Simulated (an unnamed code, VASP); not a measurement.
# Cross-check of CaZnF4 (I4_1/a) between VASP and the unnamed code, part 2 of 2

Wanted: the spread between two codes on one cell, functional and k mesh. The cell is taken from a series of runs on this material, whose earlier steps may have relaxed, scaled, displaced or heated it; both programs get it as it stands.

VASP 6.6.1 and the unnamed code.

So far: Set-up; VASP: relaxation of cell and atoms, PBEsol.

### 3. The unnamed code: relaxation of cell and atoms, PBEsol

Level of this step: the unnamed code beside VASP: Kohn-Sham DFT, plane waves, PBEsol (unnamed code).

The unnamed code runs on its default PAW (the set named soft_2) files.

The same cell, functional and mesh now go to the unnamed code.

Contents of input.yaml:

```yaml
crystal:
  lattice:
    - [-2.6302782, 2.6302782, 5.4988071]
    - [2.6302782, -2.6302782, 5.4988071]
    - [2.6302782, 2.6302782, -5.4988071]
  atoms:
    - { symbol: Ca, position: [0.75, 0.25, 0.5] }
    - { symbol: Ca, position: [0.0, 0.0, 0.0] }
    - { symbol: Zn, position: [0.25, 0.75, 0.5] }
    - { symbol: Zn, position: [0.5, 0.5, 0.0] }
    - { symbol: F, position: [0.33977865, 0.91969419, 0.93869181] }
    - { symbol: F, position: [0.66969419, 0.23100238, 0.07991554] }
    - { symbol: F, position: [0.15108684, 0.58977865, 0.92008446] }
    - { symbol: F, position: [0.98100238, 0.40108684, 0.06130819] }
    - { symbol: F, position: [0.76899762, 0.84891316, 0.43869181] }
    - { symbol: F, position: [0.59891316, 0.66022135, 0.57991554] }
    - { symbol: F, position: [0.08030581, 0.01899762, 0.42008446] }
    - { symbol: F, position: [0.41022135, 0.33030581, 0.56130819] }
basis:
  ecutwfc: 420
  xc_grid: 2
hamiltonian:
  xc: pbesol
kpoints:
  mp_grid: { grid: [8, 8, 8] }
scf:
  occupations: { method: fixed }
  max_iter: 100
relax:
  f_tol: 0.005
  max_steps: 60
  cell: {}
output:
  forces: true
  stress: true
checkpoint:
  write: "../cell.run"
  compress: false
  write_wavefunctions: false
  write_every: 100000
```

Command:

```console
$ dft run input.yaml --threads 4 --pin off --max-ram 7536MiB --backend cpu --events-out ev --progress --plain --runs-dir out
```

Numbers of over 12 decimals in the logs are rounded to 6 here.

The log of the run:

```text
Engine: dft, x86_64-unknown-linux-gnu
Pseudopotentials: kind: paw
Pseudopotential: Ca, paw, valence charge 10, recommended cutoff 420 eV (normal), Ca.paw
Pseudopotential: Zn, paw, valence charge 12, recommended cutoff 420 eV (normal), Zn.paw
Pseudopotential: F, paw, valence charge 7, recommended cutoff 420 eV (normal), F.paw
Functional definition: PBEsol
  exchange = pbesol_x
  correlation = pbesol_c
Crystal: 12 atoms, lattice volume = 152.171 Å³
Basis set: ecut = 420 eV, 2987 PW (Γ), exchange–correlation on 90×90×90 points (8 copies of the dense FFT grid, shifted against one another)
Bands: 62, of which v1, the nominal top of the filled ones, is band 50 counted from 1 (49 counted from 0)
Symmetry: 8 space group operations
Space group: I41/a (ITA 88), of the structure as read, at distance tolerance 5.3e-5 Å
k-points: 78 of 512
Non-local potential: Ca, projectors of the file, l = 0: 3, l = 1: 2, l = 2: 2
Non-local potential: Zn, projectors of the file, l = 0: 2, l = 1: 2, l = 2: 3, l = 3: 1
Non-local potential: F, projectors of the file, l = 0: 2, l = 1: 2, l = 2: 1
PAW form: soft (Blöchl's): semilocal exchange-correlation on the pseudo side does not see the compensation charge
PAW frozen core: Ca, regenerated for the run's functional, and the local potential with it (the file was generated under x = pbe(κ = 0.804, μ = 0.219515), c = pbe(β = 0.066725))
PAW frozen core: Zn, regenerated for the run's functional, and the local potential with it (the file was generated under x = pbe(κ = 0.804, μ = 0.219515), c = pbe(β = 0.066725))
PAW frozen core: F, regenerated for the run's functional, and the local potential with it (the file was generated under x = pbe(κ = 0.804, μ = 0.219515), c = pbe(β = 0.066725))
PAW one-centre angular grid: Ca, 110 points (default); XC on 64 Gauss nodes
PAW one-centre angular grid: Zn, 590 points (default); XC on 64 Gauss nodes
PAW one-centre angular grid: F, 110 points (default); XC on 64 Gauss nodes
Initial density: superposition of atomic densities (neutral atoms: chi_scale 0, normalization atom), corrected by the library's trained network
Initial wavefunctions: pseudopotential atomic-orbital guess
Functional: x = pbesol(κ = 0.804, μ = 0.123457), c = pbesol(β = 0.046)
SCF iter   1: F=—  HF=-16567.889090 eV  |F-HF|=—  |Δ(HF+E_count)|=         —  Δρ=1.56e-2  dr2=2.32e-1  ethr=1.77e-3  ⟨swp⟩=5.3  Hψ=16665  notcnv=0  defer=773
preconditioner: auto → Resta (q_TF=auto, 2.544 Å⁻¹)  ε∞=4.3  [insulator: Δε(μ)=5.121 eV  Ē_g=16.261 eV  n_scr=36 (ndim 8)  ℏωp=29.5 eV  f_vac=0.097  ε∞_Penn≈4.3]
SCF iter   2: F=—  HF=-16567.822233 eV  |F-HF|=—  |Δ(HF+E_count)|=   6.69e-2  Δρ=2.47e-3  dr2=3.41e-3  ethr=2.32e-4  ⟨swp⟩=2.3  Hψ=8959  notcnv=0  defer=778
SCF iter   3: F=—  HF=-16567.822105 eV  |F-HF|=—  |Δ(HF+E_count)|=   1.28e-4  Δρ=1.08e-3  dr2=1.12e-3  ethr=3.41e-6  ⟨swp⟩=2.3  Hψ=7314  notcnv=0  defer=546
automatic band count: iteration 3 solves 59 bands in place of 62: the levels show a gap, and the empty bands left out lie too high to hold charge; the band table lists the bands solved (type scf.n_extra_bands for more)
SCF iter   4: F=—  HF=-16567.822326 eV  |F-HF|=—  |Δ(HF+E_count)|=   2.21e-4  Δρ=3.24e-4  dr2=1.03e-4  ethr=1.12e-6  ⟨swp⟩=2.0  Hψ=8399  notcnv=0  defer=546
SCF iter   5: F=—  HF=-16567.822365 eV  |F-HF|=—  |Δ(HF+E_count)|=   3.96e-5  Δρ=1.31e-4  dr2=1.59e-5  ethr=1.03e-7  ⟨swp⟩=2.0  Hψ=6995  notcnv=0  defer=520
SCF iter   6: F=—  HF=-16567.822481 eV  |F-HF|=—  |Δ(HF+E_count)|=   1.16e-4  Δρ=3.00e-5  dr2=1.48e-6  ethr=1.59e-8  ⟨swp⟩=2.0  Hψ=7126  notcnv=0  defer=457
SCF iter   7: F=-16567.822485 eV  HF=-16567.822485 eV  |F-HF|=1.55e-7  |Δ(HF+E_count)|=   3.40e-6  Δρ=6.12e-6  dr2=7.03e-8  ethr=1.00e-10  ⟨swp⟩=2.9  Hψ=18960  notcnv=0
SCF 1 converged in 7 iterations: F = -16567.822485 eV  dr2 = 7.03e-8
  greatest PAW one-centre occupation: 0.996 electrons in one spin orbital (limit 2), on the Ca atom at site 1 (counted from 0), in its partial waves of l = 0
relax step   1: F+E_penalty+E_count = -16567.82248474 eV  Δ(F+E_penalty+E_count) = +0.000e0 eV  max|allowed force component| = 5.085e-2 eV/Å  Δτ_max = 0.0000 Å  P = -0.459 GPa  Ω = 152.171 Å³  (7 SCF iters, dr2 threshold 1.00e-7 eV, accepted)
[...]
relax step   4: F+E_penalty+E_count = -16567.82869257 eV  Δ(F+E_penalty+E_count) = +4.640e-5 eV  max|allowed force component| = 2.891e-2 eV/Å  Δτ_max = 0.0071 Å  P = +0.227 GPa  Ω = 151.376 Å³  energy of the carried Pulay correction = +3.639e-3 eV  (7 SCF iters, dr2 threshold 6.43e-9 eV, rejected (line search))
[...]
relax step   5: F+E_penalty+E_count = -16567.82845185 eV  Δ(F+E_penalty+E_count) = +2.871e-4 eV  max|allowed force component| = 2.862e-3 eV/Å  Δτ_max = 0.0035 Å  P = -0.001 GPa  Ω = 151.535 Å³  energy of the carried Pulay correction = +2.911e-3 eV  (8 SCF iters, accepted)
[...]
relax step   6: F+E_penalty+E_count = -16567.82548977 eV  Δ(F+E_penalty+E_count) = +2.962e-3 eV  max|allowed force component| = 2.981e-3 eV/Å  Δτ_max = 0.0000 Å  P = -0.040 GPa  Ω = 151.535 Å³  stress off target by 4.64e-2 GPa  SCF on the basis re-selected at this cell (its energy is not comparable with the rows above)  (5 SCF iters)
basis re-selected at this cell: Δ(F+E_penalty+E_count) = +2.962e-3 eV, ΔP = -0.038 GPa vs the last step (what re-selecting the basis moved, of the pressure what is left beyond the Pulay correction that the steps carried, after the strain that the cell walked since its last selection, with what the two solves' SCF thresholds leave and, on support functions, any second-order correction that the steps lacked; it is no m [...]
SCF converged after 5 iterations
Free energy (F): -16567.825490 eV
Harris-Foulkes:  -16567.825490 eV  (|F-HF|=1.20e-10)
Internal energy: -16567.825490 eV  (E = F + TS)
E sigma→0 (E₀):  -16567.825490 eV
Fermi energy:    3.147235 eV
--- Per-component energies (eV) ---
  E_band       = -489.023962
  E_kinetic    = 2468.744859
  E_local      = -9379.095485  (includes V_loc(G=0)·N_el)
  E_nonlocal   = 1968.967234
  E_hartree    = 3591.483366
  E_xc         = -1169.763763
  E_vxc        = -1254.329826  (∫ρ·V_xc dr)
  E_paw        = -6821.295631  (= ΣΔE_a)
  E_vpaw       = -1476.293530  (= ΣTr[D̂ρ^β])
  E_aug_tail   = 0.015812  (compensation charges beyond the density's cutoff)
  E_ewald      = -7229.053723
  E_core_change = 2.171840  (= ΣΔE_core)
  E_smearing   = -0.000000  (= −TS)
  E_closure    = -0.000000  (closes the sum)
  Σ components = -16567.825490   (vs F -16567.825490, Δ=0.00e0)
--- Forces (eV/Å), atoms counted from 1 ---
  atom   1  Ca    -0.00000000     0.00000000    -0.00000000
  atom   2  Ca     0.00000000     0.00000000     0.00000000
  atom   3  Zn     0.00000000     0.00000000     0.00000000
  atom   4  Zn    -0.00000000     0.00000000    -0.00000000
  atom   5  F     -0.00017364    -0.00012174     0.00298084
  atom   6  F      0.00012174    -0.00017364     0.00298084
  atom   7  F     -0.00012174     0.00017364     0.00298084
  atom   8  F      0.00017364     0.00012174     0.00298084
  atom   9  F     -0.00017364    -0.00012174    -0.00298084
  atom  10  F      0.00012174    -0.00017364    -0.00298084
  atom  11  F     -0.00012174     0.00017364    -0.00298084
  atom  12  F      0.00017364     0.00012174    -0.00298084
  max |Σ_I F_I| component: 2.60e-18 eV/Å
--- Stress (GPa, compression-positive) ---
       -0.046350      -0.000000       0.000000
        0.000000      -0.046350      -0.000000
        0.000000      -0.000000      -0.026165
  P = ⅓ Tr σ = -0.0396 GPa (-0.396 kbar)
--- Relaxed structure (5 steps of the walk, 4 accepted, 1 SCFs on fresh bases) ---
  F+E_penalty+E_count = -16567.82548977 eV   max|allowed force component| = 2.981e-3 eV/Å   (the final SCF, on the basis selected at the relaxed cell)
  cell:  # Å, volume = 151.5350 Å³
    - [-2.625745, 2.625745, 5.494748]
    - [2.625745, -2.625745, 5.494748]
    - [2.625745, 2.625745, -5.494748]
  atoms:
    - { symbol: Ca, position: [0.750000, 0.25, 0.500000] }
    - { symbol: Ca, position: [0, 0, 0] }
    - { symbol: Zn, position: [0.25, 0.750000, 0.500000] }
    - { symbol: Zn, position: [0.500000, 0.500000, 0] }
    - { symbol: F, position: [0.339905, 0.922294, 0.940074] }
    - { symbol: F, position: [0.672294, 0.232220, 0.082389] }
    - { symbol: F, position: [0.149831, 0.589905, 0.917611] }
    - { symbol: F, position: [0.982220, 0.399831, 0.059926] }
    - { symbol: F, position: [0.767780, 0.850169, 0.440074] }
    - { symbol: F, position: [0.600169, 0.660095, 0.582389] }
    - { symbol: F, position: [0.077706, 0.017780, 0.417611] }
    - { symbol: F, position: [0.410095, 0.327706, 0.559926] }
```

Elapsed: 38 s, on 4 threads of Intel Xeon Platinum 8375C at 2.90GHz (Ice Lake), shared host; peak memory 0.94 GiB.

### 4. Comparison

Known differences besides the potentials themselves: fixed occupations in the unnamed code, narrow Gaussian smearing in VASP; the cutoff is 420 eV in the unnamed code and 600 eV in VASP; the unnamed code makes its cores anew for this functional, VASP keeps those of its PBE data sets; the unnamed code adds a Pulay correction to the stress that steers its cell, VASP none. Total energies have different zeros and are not compared.

Compared:

| quantity | unnamed code | VASP | difference |
| --- | --- | --- | --- |
| volume (Å³) | 151.53 | 151.58 | -0.03 % |
| edge a after relaxation, in the typed setting (Å) | 6.632 | 6.629 | +0.04 % |

### 5. Summary of results

| Property | Result |
| --- | --- |
| difference in edge a after relaxation, in the typed setting (relaxation of cell and atoms, PBEsol) | 0.036 % |

What this shows: The difference in edge a after relaxation, in the typed setting is 0.036 % (relaxation of cell and atoms, PBEsol), within the 1.2 % picked in this series as the mark of a large difference, as far as the stopping tolerances let one tell. Such differences can come from data sets, numerical settings and the points named under the comparisons, not from the functional's error against experiment.

[Lines on the potential files, build, host, timing and source positions are cut from VASP's logs without a mark.]

[Logs are printed without paths, hosts, clocks, repeated set-up lines and the standing remarks that a program may print on its own settings, such as how far it seeks lower states.]

[Hosts, paths, dates, database ids (printed as entryN), source tags and the programs' standing remarks are cut or masked in the printed files.]

[VASP runs that did not converge can be left out without a line of their own.]
